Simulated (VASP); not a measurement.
# SrTl (Pm-3m) in VASP: single point with PBEsol

Aim: the single point of SrTl with PBEsol.

Program: VASP 6.6.1. These are calculated values, not measurements. Logs are shortened: lines on timing, memory, paths and dates and some standing lists are left out, and cuts for length are marked.

## Step 1: The undisturbed crystal

It takes space group Pm-3m (No. 221, cubic). The conventional cell has a = 4.063 Å, b = 4.063 Å, c = 4.063 Å, α = 90.00°, β = 90.00°, γ = 90.00°. Around Sr (site symmetry m-3m) lie 8 Tl at 3.52 Å. Tl (site symmetry m-3m) is surrounded by 8 Sr at 3.52 Å.

The cell comes from a database or a generator and needn't be the stable form of this composition.

## Step 2: Single point, PBEsol (volume scaled by 1.05)

The input, INCAR:

```
SYSTEM = SrTl
ALGO = Normal
EDIFF = 1E-7
ENCUT = 520
GGA = PS
ISIF = 2
ISMEAR = -1
LASPH = .TRUE.
LCHARG = .TRUE.
LELF = .TRUE.
LREAL = .FALSE.
LVHAR = .TRUE.
LWAVE = .FALSE.
NBANDS = 18
NELM = 100
PREC = Accurate
SIGMA = 0.05
```

The input, KPOINTS:

```
k-points
0
G
  10 10 10
  0 0 0
```

The input, POSCAR:

```
SrTl
1.0
    4.1294689773      0.0000000000      0.0000000000
    0.0000000000      4.1294689773      0.0000000000
    0.0000000000      0.0000000000      4.1294689773
Sr Tl
1 1
Direct
    0.0000000000      0.0000000000      0.0000000000
    0.5000000000      0.5000000000      0.5000000000
```

Potentials or basis: VASP PAW PBE potentials, release 64 (Sr_sv, Tl_d).

Started as:

```console
$ cat potpaw_PBE.64/Sr_sv/POTCAR potpaw_PBE.64/Tl_d/POTCAR > POTCAR
$ mpirun -np 1 vasp_std > vasp.out
```

OUTCAR:

```text
SYSTEM = SrTl
   EDIFF = 1E-7
   ENCUT = 520
   GGA = PS
   ISIF = 2
   ISMEAR = -1
   LASPH = .TRUE.
   LREAL = .FALSE.
   NELM = 100
   PREC = Accurate

 ion  position               nearest neighbor table
   1  0.000  0.000  0.000-   2 3.58   2 3.58   2 3.58   2 3.58   2 3.58   2 3.58   2 3.58   2 3.58

   2  0.500  0.500  0.500-   1 3.58   1 3.58   1 3.58   1 3.58   1 3.58   1 3.58   1 3.58   1 3.58

  LATTYP: Found a simple cubic cell.
 ALAT       =     4.1294689773

  Lattice vectors:

 A1 = (   4.1294689773,   0.0000000000,   0.0000000000)
 A2 = (   0.0000000000,   4.1294689773,   0.0000000000)
 A3 = (   0.0000000000,   0.0000000000,   4.1294689773)

Analysis of symmetry for initial positions (statically):
=====================================================================
 Subroutine PRICEL returns:
 Original cell was already a primitive cell.

 Routine SETGRP: Setting up the symmetry group for a
 simple cubic supercell.

 Subroutine GETGRP returns: Found 48 space group operations
 (whereof 48 operations were pure point group operations)
 out of a pool of 48 trial point group operations.

The static configuration has the point symmetry O_h .

Analysis of symmetry for dynamics (positions and initial velocities):
=====================================================================
 Subroutine PRICEL returns:
 Original cell was already a primitive cell.

 Routine SETGRP: Setting up the symmetry group for a
 simple cubic supercell.

 Subroutine GETGRP returns: Found 48 space group operations
 (whereof 48 operations were pure point group operations)
 out of a pool of 48 trial point group operations.

The dynamic configuration has the point symmetry O_h .

 Subroutine INISYM returns: Found 48 space group operations
 (whereof 48 operations are pure point group operations),
 and found     1 'primitive' translations

----------------------------------------------------------------------------------------

                                     Primitive cell

  volume of cell :      70.4178

  direct lattice vectors                    reciprocal lattice vectors
     4.129468977  0.000000000  0.000000000     0.242161887  0.000000000  0.000000000
     0.000000000  4.129468977  0.000000000     0.000000000  0.242161887  0.000000000
     0.000000000  0.000000000  4.129468977     0.000000000  0.000000000  0.242161887

  length of vectors
     4.129468977  4.129468977  4.129468977     0.242161887  0.242161887  0.242161887

  position of ions in fractional coordinates (direct lattice)
     0.000000000  0.000000000  0.000000000
     0.500000000  0.500000000  0.500000000

  ion indices of the primitive-cell ions
   primitive index   ion index
                 1           1
                 2           2

----------------------------------------------------------------------------------------

 KPOINTS: k-points

Automatic generation of k-mesh.
 Grid dimensions read from file:
 generate k-points for:   10   10   10

 Generating k-lattice:

  Cartesian coordinates                     Fractional coordinates (reciprocal lattice)
     0.024216189  0.000000000  0.000000000     0.100000000  0.000000000  0.000000000
     0.000000000  0.024216189  0.000000000     0.000000000  0.100000000  0.000000000
     0.000000000  0.000000000  0.024216189     0.000000000  0.000000000  0.100000000

  Length of vectors
     0.024216189  0.024216189  0.024216189

  Shift w.r.t. Gamma in fractional coordinates (k-lattice)
     0.000000000  0.000000000  0.000000000

 Subroutine IBZKPT returns following result:
 ===========================================

 Found     56 irreducible k-points:

 Following reciprocal coordinates:
            Coordinates               Weight
  0.000000  0.000000  0.000000      1.000000
  0.100000  0.000000  0.000000      6.000000
  0.200000  0.000000  0.000000      6.000000
  0.300000  0.000000  0.000000      6.000000
  0.400000  0.000000  0.000000      6.000000
  0.500000  0.000000  0.000000      3.000000
[... 16 lines left out ...]
  0.200000  0.100000  0.100000     24.000000
  0.300000  0.100000  0.100000     24.000000
 [... further k-points ...]
   k-points           NKPTS =     56   k-points in BZ     NKDIM =     56   number of bands    NBANDS=     18
   number of dos      NEDOS =    301   number of ions     NIONS =      2
   total plane-waves  NPLWV =  32768
   dimension x,y,z NGX =    32 NGY =   32 NGZ =   32
   dimension x,y,z NGXF=    64 NGYF=   64 NGZF=   64
   ions per type =               1   1
   NGX,Y,Z   is equivalent  to a cutoff of  12.88, 12.88, 12.88 a.u.
   NGXF,Y,Z  is equivalent  to a cutoff of  25.77, 25.77, 25.77 a.u.
 SYSTEM =  SrTl
   PREC   = accura    normal or accurate (medium, high low for compatibility)
   ISTART =      0    job   : 0-new  1-cont  2-samecut
   ICHARG =      2    charge: 1-file 2-atom 10-const
   ISPIN  =      1    spin polarized calculation?
   LNONCOLLINEAR =      F non collinear calculations
   LSORBIT =      F    spin-orbit coupling
   LASPH  =      T    aspherical Exc in radial PAW
   ENCUT  =  520.0 eV  38.22 Ry    6.18 a.u.   7.68  7.68  7.68*2*pi/ulx,y,z
   NELM   =    100;   NELMIN=  2; NELMDL= -5     # of ELM steps
   EDIFF  = 0.1E-06   stopping-criterion for ELM
   LREAL  =      F    real-space projection
   EDIFFG = 0.1E-05   stopping-criterion for IOM
   NSW    =      0    number of steps for IOM
   IBRION =     -1    ionic relax: 0-MD 1-quasi-New 2-CG
   NFREE  =      0    steps in history (QN), initial steepest desc. (CG)
   ISIF   =      2    stress and relaxation
   ISYM   =      2    0-nonsym 1-usesym 2-fastsym
   POTIM  = 0.5000    time-step for ionic-motion
   TEBEG  =    0.0;   TEEND  =   0.0 temperature during run
   PSTRESS=    0.0 pullay stress
   NELECT =      23.0000    total number of electrons
   NUPDOWN=      -1.0000    fix difference up-down
   EMIN   =  10.00;   EMAX   =-10.00  energy-range for DOS
   EFERMI =   0.00;   METHOD = LEGACY
   ISMEAR =    -1;   SIGMA  =   0.05  broadening in eV -4-tet -1-fermi 0-gaus
   EFERMI_NEDOS =   21; number of points for ismear=-14 and -15
   IALGO  =     38    algorithm
   IMIX   =      4    mixing-type and parameters
     AMIX     =   0.40;   BMIX     =  1.00
     AMIX_MAG =   1.60;   BMIX_MAG =  1.00
  volume/ion in A,a.u.               =      35.21       237.60
  Fermi-wavevector in a.u.,A,eV,Ry     =   1.127431  2.130535 17.294369  1.271100
  Thomas-Fermi vector in A             =   2.264117
   LORBIT       =      0    0 simple, 1 ext, 2 COOP (PROOUT), +10 PAW based schemes
   GGA     = PS    functional components
   LHFCALC =     F    Hartree Fock is set to
   AEXX    =    0.0000 exact exchange contribution
   IVDW    =     0    specifies the selected vdW correction
   LEPSILON=     F    determine dielectric tensor
   LRPA    =     F    only Hartree local field effects (RPA)
 non-spin polarized calculation
  energy-cutoff  :      520.00
  volume of cell :       70.42
 maximum number of plane-waves:      1924
 NGX is ok and might be reduce to    32
   NGX = 15   NGY = 15   NGZ = 15

 number of electron      22.9999995 magnetization

 Free energy of the ion-electron system (eV)
  ---------------------------------------------------
  ext. energy  EPLUGINS =         0.00000000
  ---------------------------------------------------
  free energy    TOTEN  =        -5.38818400 eV

  energy without entropy =       -5.38317926  energy(sigma->0) =       -5.38568163

 E-fermi :   3.8172     XC(G=0):  -9.1480

 val. band max:        3.8107242017   @ k =   0.2000   0.2000   0.2000
 cond. band min:       3.8698698378   @ k =   0.5000   0.5000   0.3000
 fundamental gap:      0.0591456361
 Fermi energy:         3.8171599996

 k-point     1 :       0.0000    0.0000    0.0000
  band No.  band energies     occupation
      1     -32.0318      2.00000
      2     -13.9973      2.00000
      3     -13.9973      2.00000
      4     -13.9973      2.00000
      5      -7.5061      2.00000
      6      -7.5061      2.00000
[... 10 lines left out ...]
     17       8.6916      0.00000
     18       8.6916      0.00000

 k-point     2 :       0.1000    0.0000    0.0000
  band No.  band energies     occupation
      1     -32.0310      2.00000
      2     -14.0147      2.00000
      3     -13.9963      2.00000
      4     -13.9963      2.00000
      5      -7.5049      2.00000
      6      -7.4938      2.00000
[... 10 lines left out ...]
     17       8.6928      0.00000
     18       8.9032      0.00000

 k-point     3 :       0.2000    0.0000    0.0000
  band No.  band energies     occupation
      1     -32.0290      2.00000
      2     -14.0597      2.00000
      3     -13.9935      2.00000
      4     -13.9935      2.00000
      5      -7.5016      2.00000
      6      -7.4618      2.00000
[... 10 lines left out ...]
     17       9.4283      0.00000
     18       9.4415      0.00000

 k-point     4 :       0.3000    0.0000    0.0000
  band No.  band energies     occupation
      1     -32.0265      2.00000
      2     -14.1145      2.00000
      3     -13.9900      2.00000
      4     -13.9900      2.00000
      5      -7.4976      2.00000
      6      -7.4281      2.00000
[... 375 lines left out ...]
      4     -14.0101      2.00000
      5      -7.4860      2.00000
      6      -7.4860      2.00000
[... 10 lines left out ...]
     17       8.8264      0.00000
     18       8.8264      0.00000

 k-point    23 :       0.2000    0.1000    0.1000
  band No.  band energies     occupation
      1     -32.0275      2.00000
      2     -14.0564      2.00000
      3     -14.0095      2.00000
      4     -14.0072      2.00000
      5      -7.4833      2.00000
      6      -7.4541      2.00000
[... 10 lines left out ...]
     17       8.9913      0.00000
     18       9.4646      0.00000

 k-point    24 :       0.3000    0.1000    0.1000
  band No.  band energies     occupation
      1     -32.0250      2.00000
      2     -14.1096      2.00000
      3     -14.0046      2.00000
      4     -14.0036      2.00000
      5      -7.4800      2.00000
      6      -7.4383      2.00000
[... 10 lines left out ...]
     17       9.3235      0.00000
     18      10.2185      0.00000

 [... further k-points ...]

------------------------ aborting loop because EDIFF is reached ----------------------------------------

  FORCE on cell =-STRESS in cart. coord.  units (eV):
  Direction    XX          YY          ZZ          XY          YZ          ZX
  --------------------------------------------------------------------------------------
  -------------------------------------------------------------------------------------
  Total       -0.8609814     -0.8609814     -0.8609814     -0.0000000     -0.0000000      0.0000000
  in kB      -19.5894276    -19.5894276    -19.5894276     -0.0000000     -0.0000000      0.0000000
  external PRESSURE =     -19.5894276 kB  Pullay stress =       0.0000000 kB

 VOLUME and BASIS-vectors are now :
 -----------------------------------------------------------------------------
  energy-cutoff  :      520.00
  volume of cell :       70.42
      direct lattice vectors                 reciprocal lattice vectors
     4.129468977  0.000000000  0.000000000     0.242161887  0.000000000  0.000000000
     0.000000000  4.129468977  0.000000000     0.000000000  0.242161887  0.000000000
     0.000000000  0.000000000  4.129468977     0.000000000  0.000000000  0.242161887

 POSITION                                       TOTAL-FORCE (eV/Angst)
 -----------------------------------------------------------------------------------
      0.00000      0.00000      0.00000         0.000000      0.000000      0.000000
      2.06473      2.06473      2.06473         0.000000      0.000000      0.000000
 -----------------------------------------------------------------------------------
    total drift:                                0.000000      0.000000     -0.000000

  FREE ENERGIE OF THE ION-ELECTRON SYSTEM (eV)
  ---------------------------------------------------
  free  energy   TOTEN  =        -5.3881840018 eV

  energy  without entropy=       -5.3831792639  energy(sigma->0) =       -5.38568163
```

Wall time 47 s (1 thread of Intel Xeon Platinum 8259CL at 2.50GHz (Skylake/Cascade Lake), shared host); peak memory 0.22 GiB.

Results:

```yaml
Free_energy: -5.3882 eV
Pressure: -2.0 GPa
Band_gap_on_the_k_mesh: none (metal or under the smearing width)
```

Caveat: the PAW data sets were made with another functional, which shifts forces and pressure a little.
